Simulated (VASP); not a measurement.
# Cl (Cmce) in VASP: single point with LDA

Aim: the single point of Cl with LDA.

All numbers are computed with VASP 6.6.1; they aren't measurements. Logs are shortened: lines on timing, memory, paths and dates and some standing lists are left out, and cuts for length are marked.

## Step 1: The cell of the first run

Symmetry: Cmce, No. 64, orthorhombic system. Conventional cell: a = 6.180 Å, b = 3.716 Å, c = 7.794 Å, α = 90.00°, β = 90.00°, γ = 90.00°. Cl (site symmetry m) has 1 Cl at 2.04 Å within 2.7 Å.

## Step 2: Single point, LDA

File INCAR:

```
SYSTEM = Cl
  PREC = Accurate
  ENCUT = 500
  EDIFF = 1E-6
  ISMEAR = 1
  SIGMA = 0.05
  LREAL = .FALSE.
  LASPH = .TRUE.
  NELM = 120
  ALGO = Normal
  ISIF = 2
  LWAVE = .FALSE.
  LCHARG = .TRUE.
  GGA = CA
  LELF = .TRUE.
  LVHAR = .TRUE.
  NBANDS = 22
  GGA_COMPAT = .FALSE.
```

File KPOINTS:

```
Automatic mesh
0
G
  7 7 3
  0 0 0
```

File POSCAR:

```
Cl
1.0
    3.0899641914     -1.8578076902      0.0000000000
    3.0899641914      1.8578076902      0.0000000000
    0.0000000000      0.0000000000      7.7938095390
Cl
4
Direct
    0.8626258618      0.1373741382      0.1135082031
    0.6373741382      0.3626258618      0.6135082031
    0.1373741382      0.8626258618      0.8864917969
    0.3626258618      0.6373741382      0.3864917969
```

Potentials or basis: VASP PAW LDA potentials, release 64 (Cl).

Command:

```sh
> cat potpaw_LDA.64/Cl/POTCAR > POTCAR
> mpirun -np 1 vasp_std > vasp.out
```

OUTCAR:

```text
SYSTEM = Cl
   PREC = Accurate
   ENCUT = 500
   EDIFF = 1E-6
   ISMEAR = 1
   LREAL = .FALSE.
   LASPH = .TRUE.
   NELM = 120
   ISIF = 2
   GGA = CA

 ion  position               nearest neighbor table
   1  0.863  0.137  0.114-   3 2.04
   2  0.637  0.363  0.614-   4 2.04
   3  0.137  0.863  0.886-   1 2.04
   4  0.363  0.637  0.386-   2 2.04

  LATTYP: Found a base centered orthorhombic cell.
 ALAT       =     3.7156153804
 B/A-ratio  =     1.6632314570
 C/A-ratio  =     2.0975824301

  Lattice vectors:

 A1 = (  -3.0899641914,  -1.8578076902,   0.0000000000)
 A2 = (   3.0899641914,  -1.8578076902,   0.0000000000)
 A3 = (   0.0000000000,   0.0000000000,   7.7938095390)

Analysis of symmetry for initial positions (statically):
=====================================================================
 Subroutine PRICEL returns:
 Original cell was already a primitive cell.

 Routine SETGRP: Setting up the symmetry group for a
 base centered orthorhombic supercell.

 Subroutine GETGRP returns: Found  8 space group operations
 (whereof  4 operations were pure point group operations)
 out of a pool of  8 trial point group operations.

The static configuration has the point symmetry C_2h.
 The point group associated with its full space group is D_2h.

Analysis of symmetry for dynamics (positions and initial velocities):
=====================================================================
 Subroutine PRICEL returns:
 Original cell was already a primitive cell.

 Routine SETGRP: Setting up the symmetry group for a
 base centered orthorhombic supercell.

 Subroutine GETGRP returns: Found  8 space group operations
 (whereof  4 operations were pure point group operations)
 out of a pool of  8 trial point group operations.

The dynamic configuration has the point symmetry C_2h.
 The point group associated with its full space group is D_2h.

 Subroutine INISYM returns: Found  8 space group operations
 (whereof  4 operations are pure point group operations),
 and found     1 'primitive' translations

----------------------------------------------------------------------------------------

                                     Primitive cell

  volume of cell :      89.4817

  direct lattice vectors                    reciprocal lattice vectors
     3.089964191 -1.857807690  0.000000000     0.161814173 -0.269134423  0.000000000
     3.089964191  1.857807690  0.000000000     0.161814173  0.269134423  0.000000000
     0.000000000  0.000000000  7.793809539     0.000000000  0.000000000  0.128306959

  length of vectors
     3.605458101  3.605458101  7.793809539     0.314033699  0.314033699  0.128306959

  position of ions in fractional coordinates (direct lattice)
     0.862625862  0.137374138  0.113508203
     0.637374138  0.362625862  0.613508203
     0.137374138  0.862625862  0.886491797
     0.362625862  0.637374138  0.386491797

  ion indices of the primitive-cell ions
   primitive index   ion index
                 1           1
                 2           2
                 3           3
                 4           4

----------------------------------------------------------------------------------------

 KPOINTS: Automatic mesh

Automatic generation of k-mesh.
 Grid dimensions read from file:
 generate k-points for:    7    7    3

 Generating k-lattice:

  Cartesian coordinates                     Fractional coordinates (reciprocal lattice)
     0.023116310 -0.038447775  0.000000000     0.142857143  0.000000000  0.000000000
     0.023116310  0.038447775  0.000000000     0.000000000  0.142857143  0.000000000
     0.000000000  0.000000000  0.042768986     0.000000000  0.000000000  0.333333333

  Length of vectors
     0.044861957  0.044861957  0.042768986

  Shift w.r.t. Gamma in fractional coordinates (k-lattice)
     0.000000000  0.000000000  0.000000000

 Subroutine IBZKPT returns following result:
 ===========================================

 Found     32 irreducible k-points:

 Following reciprocal coordinates:
            Coordinates               Weight
  0.000000  0.000000  0.000000      1.000000
  0.142857 -0.000000  0.000000      4.000000
  0.285714  0.000000  0.000000      4.000000
  0.428571  0.000000  0.000000      4.000000
  0.142857  0.142857  0.000000      2.000000
  0.285714  0.142857  0.000000      4.000000
[... 16 lines left out ...]
  0.428571  0.142857  0.333333      8.000000
 -0.428571  0.142857  0.333333      8.000000
 [... further k-points ...]
   k-points           NKPTS =     32   k-points in BZ     NKDIM =     32   number of bands    NBANDS=     22
   number of dos      NEDOS =    301   number of ions     NIONS =      4
   total plane-waves  NPLWV =  47040
   dimension x,y,z NGX =    28 NGY =   28 NGZ =   60
   dimension x,y,z NGXF=    56 NGYF=   56 NGZF=  120
   ions per type =               4
   NGX,Y,Z   is equivalent  to a cutoff of  12.91, 12.91, 12.80 a.u.
   NGXF,Y,Z  is equivalent  to a cutoff of  25.82, 25.82, 25.60 a.u.
 SYSTEM =  Cl
   PREC   = accura    normal or accurate (medium, high low for compatibility)
   ISTART =      0    job   : 0-new  1-cont  2-samecut
   ICHARG =      2    charge: 1-file 2-atom 10-const
   ISPIN  =      1    spin polarized calculation?
   LNONCOLLINEAR =      F non collinear calculations
   LSORBIT =      F    spin-orbit coupling
   LASPH  =      T    aspherical Exc in radial PAW
   ENCUT  =  500.0 eV  36.75 Ry    6.06 a.u.   6.57  6.57 14.21*2*pi/ulx,y,z
   NELM   =    120;   NELMIN=  2; NELMDL= -5     # of ELM steps
   EDIFF  = 0.1E-05   stopping-criterion for ELM
   LREAL  =      F    real-space projection
   EDIFFG = 0.1E-04   stopping-criterion for IOM
   NSW    =      0    number of steps for IOM
   IBRION =     -1    ionic relax: 0-MD 1-quasi-New 2-CG
   NFREE  =      0    steps in history (QN), initial steepest desc. (CG)
   ISIF   =      2    stress and relaxation
   ISYM   =      2    0-nonsym 1-usesym 2-fastsym
   POTIM  = 0.5000    time-step for ionic-motion
   TEBEG  =    0.0;   TEEND  =   0.0 temperature during run
   PSTRESS=    0.0 pullay stress
   NELECT =      28.0000    total number of electrons
   NUPDOWN=      -1.0000    fix difference up-down
   EMIN   =  10.00;   EMAX   =-10.00  energy-range for DOS
   EFERMI =   0.00;   METHOD = LEGACY
   ISMEAR =     1;   SIGMA  =   0.05  broadening in eV -4-tet -1-fermi 0-gaus
   EFERMI_NEDOS =   21; number of points for ismear=-14 and -15
   IALGO  =     38    algorithm
   IMIX   =      4    mixing-type and parameters
     AMIX     =   0.40;   BMIX     =  1.00
     AMIX_MAG =   1.60;   BMIX_MAG =  1.00
  volume/ion in A,a.u.               =      22.37       150.96
  Fermi-wavevector in a.u.,A,eV,Ry     =   1.111432  2.100302 16.807016  1.235281
  Thomas-Fermi vector in A             =   2.247995
   LORBIT       =      0    0 simple, 1 ext, 2 COOP (PROOUT), +10 PAW based schemes
   GGA     = CA    functional components
   LHFCALC =     F    Hartree Fock is set to
   AEXX    =    0.0000 exact exchange contribution
   IVDW    =     0    specifies the selected vdW correction
   LEPSILON=     F    determine dielectric tensor
   LRPA    =     F    only Hartree local field effects (RPA)
 non-spin polarized calculation
 Methfessel and Paxton  Order N= 1 SIGMA  =   0.05
  energy-cutoff  :      500.00
  volume of cell :       89.48
 maximum number of plane-waves:      2309
   NGX = 13   NGY = 13   NGZ = 29

 number of electron      27.9999998 magnetization

 Free energy of the ion-electron system (eV)
  ---------------------------------------------------
  ext. energy  EPLUGINS =         0.00000000
  ---------------------------------------------------
  free energy    TOTEN  =        -9.13238276 eV

  energy without entropy =       -9.13240865  energy(sigma->0) =       -9.13239139

 E-fermi :   1.6502     XC(G=0):  -9.5054

 val. band max:        1.6091780481   @ k =   0.0000   0.0000   0.0000
 cond. band min:       3.5044671306   @ k =   0.4286   0.4286   0.0000
 fundamental gap:      1.8952890825
 Fermi energy:         1.6502043944

 k-point     1 :       0.0000    0.0000    0.0000
  band No.  band energies     occupation
      1     -15.6287      2.00000
      2     -14.9576      2.00000
      3     -12.1569      2.00000
      4     -10.4198      2.00000
      5      -4.8066      2.00000
      6      -2.6321      2.00000
[... 14 lines left out ...]
     21      12.1227      0.00000
     22      12.5891      0.00000

 k-point     2 :       0.1429   -0.0000    0.0000
  band No.  band energies     occupation
      1     -15.5296      2.00000
      2     -14.9113      2.00000
      3     -12.0651      2.00000
      4     -10.5102      2.00000
      5      -4.7921      2.00000
      6      -2.8455      2.00000
[... 14 lines left out ...]
     21      11.6167      0.00000
     22      12.1776      0.00000

 k-point     3 :       0.2857    0.0000    0.0000
  band No.  band energies     occupation
      1     -15.2736      2.00000
      2     -14.8214      2.00000
      3     -11.8202      2.00000
      4     -10.7668      2.00000
      5      -4.7908      2.00000
      6      -3.5566      2.00000
[... 14 lines left out ...]
     21      11.8359      0.00000
     22      12.3778      0.00000
[... 476 lines left out ...]
 k-point    23 :       0.4286    0.1429    0.3333
  band No.  band energies     occupation
      1     -15.0594      2.00000
      2     -14.8633      2.00000
      3     -11.4599      2.00000
      4     -11.0120      2.00000
      5      -4.4205      2.00000
      6      -3.8268      2.00000
[... 14 lines left out ...]
     21      11.6754      0.00000
     22      12.0283      0.00000

 k-point    24 :      -0.4286    0.1429    0.3333
  band No.  band energies     occupation
      1     -14.8869      2.00000
      2     -14.8358      2.00000
      3     -11.3442      2.00000
      4     -11.2378      2.00000
      5      -4.3438      2.00000
      6      -4.1860      2.00000
[... 14 lines left out ...]
     21      12.7196      0.00000
     22      13.3928      0.00000

 [... further k-points ...]

------------------------ aborting loop because EDIFF is reached ----------------------------------------

  FORCE on cell =-STRESS in cart. coord.  units (eV):
  Direction    XX          YY          ZZ          XY          YZ          ZX
  --------------------------------------------------------------------------------------
  -------------------------------------------------------------------------------------
  Total       -0.0551244     -0.1398672     -0.3462672      0.0000000     -0.0000000      0.0000000
  in kB       -0.9870075     -2.5043348     -6.1999462      0.0000000     -0.0000000      0.0000000
  external PRESSURE =      -3.2304295 kB  Pullay stress =       0.0000000 kB

 VOLUME and BASIS-vectors are now :
 -----------------------------------------------------------------------------
  energy-cutoff  :      500.00
  volume of cell :       89.48
      direct lattice vectors                 reciprocal lattice vectors
     3.089964191 -1.857807690  0.000000000     0.161814173 -0.269134423  0.000000000
     3.089964191  1.857807690  0.000000000     0.161814173  0.269134423  0.000000000
     0.000000000  0.000000000  7.793809539     0.000000000  0.000000000  0.128306959

 POSITION                                       TOTAL-FORCE (eV/Angst)
 -----------------------------------------------------------------------------------
      3.08996     -1.34738      0.88466         0.000000     -0.054421     -0.109233
      3.08996     -0.51043      4.78157         0.000000      0.054421     -0.109233
      3.08996      1.34738      6.90915         0.000000      0.054421      0.109233
      3.08996      0.51043      3.01224         0.000000     -0.054421      0.109233
 -----------------------------------------------------------------------------------
    total drift:                                0.000000      0.000000      0.000000

  FREE ENERGIE OF THE ION-ELECTRON SYSTEM (eV)
  ---------------------------------------------------
  free  energy   TOTEN  =        -9.1323827568 eV

  energy  without entropy=       -9.1324086466  energy(sigma->0) =       -9.13239139
```

Run time: 34 s. Hardware: 1 thread of Intel Xeon (Emerald Rapids), shared host; peak memory 0.18 GiB.

What came out:

| Item | Value |
| --- | --- |
| Free energy | -9.1324 eV |
| Pressure | -0.3 GPa |
| Largest force | 0.122 eV/Å |
| Band gap on the k mesh | 1.90 eV (least direct gap 1.90 eV) |

Forces on the atoms (eV/Å):
```
Cl   0.000 -0.054 -0.109
Cl   0.000  0.054 -0.109
Cl   0.000  0.054  0.109
Cl   0.000 -0.054  0.109
```
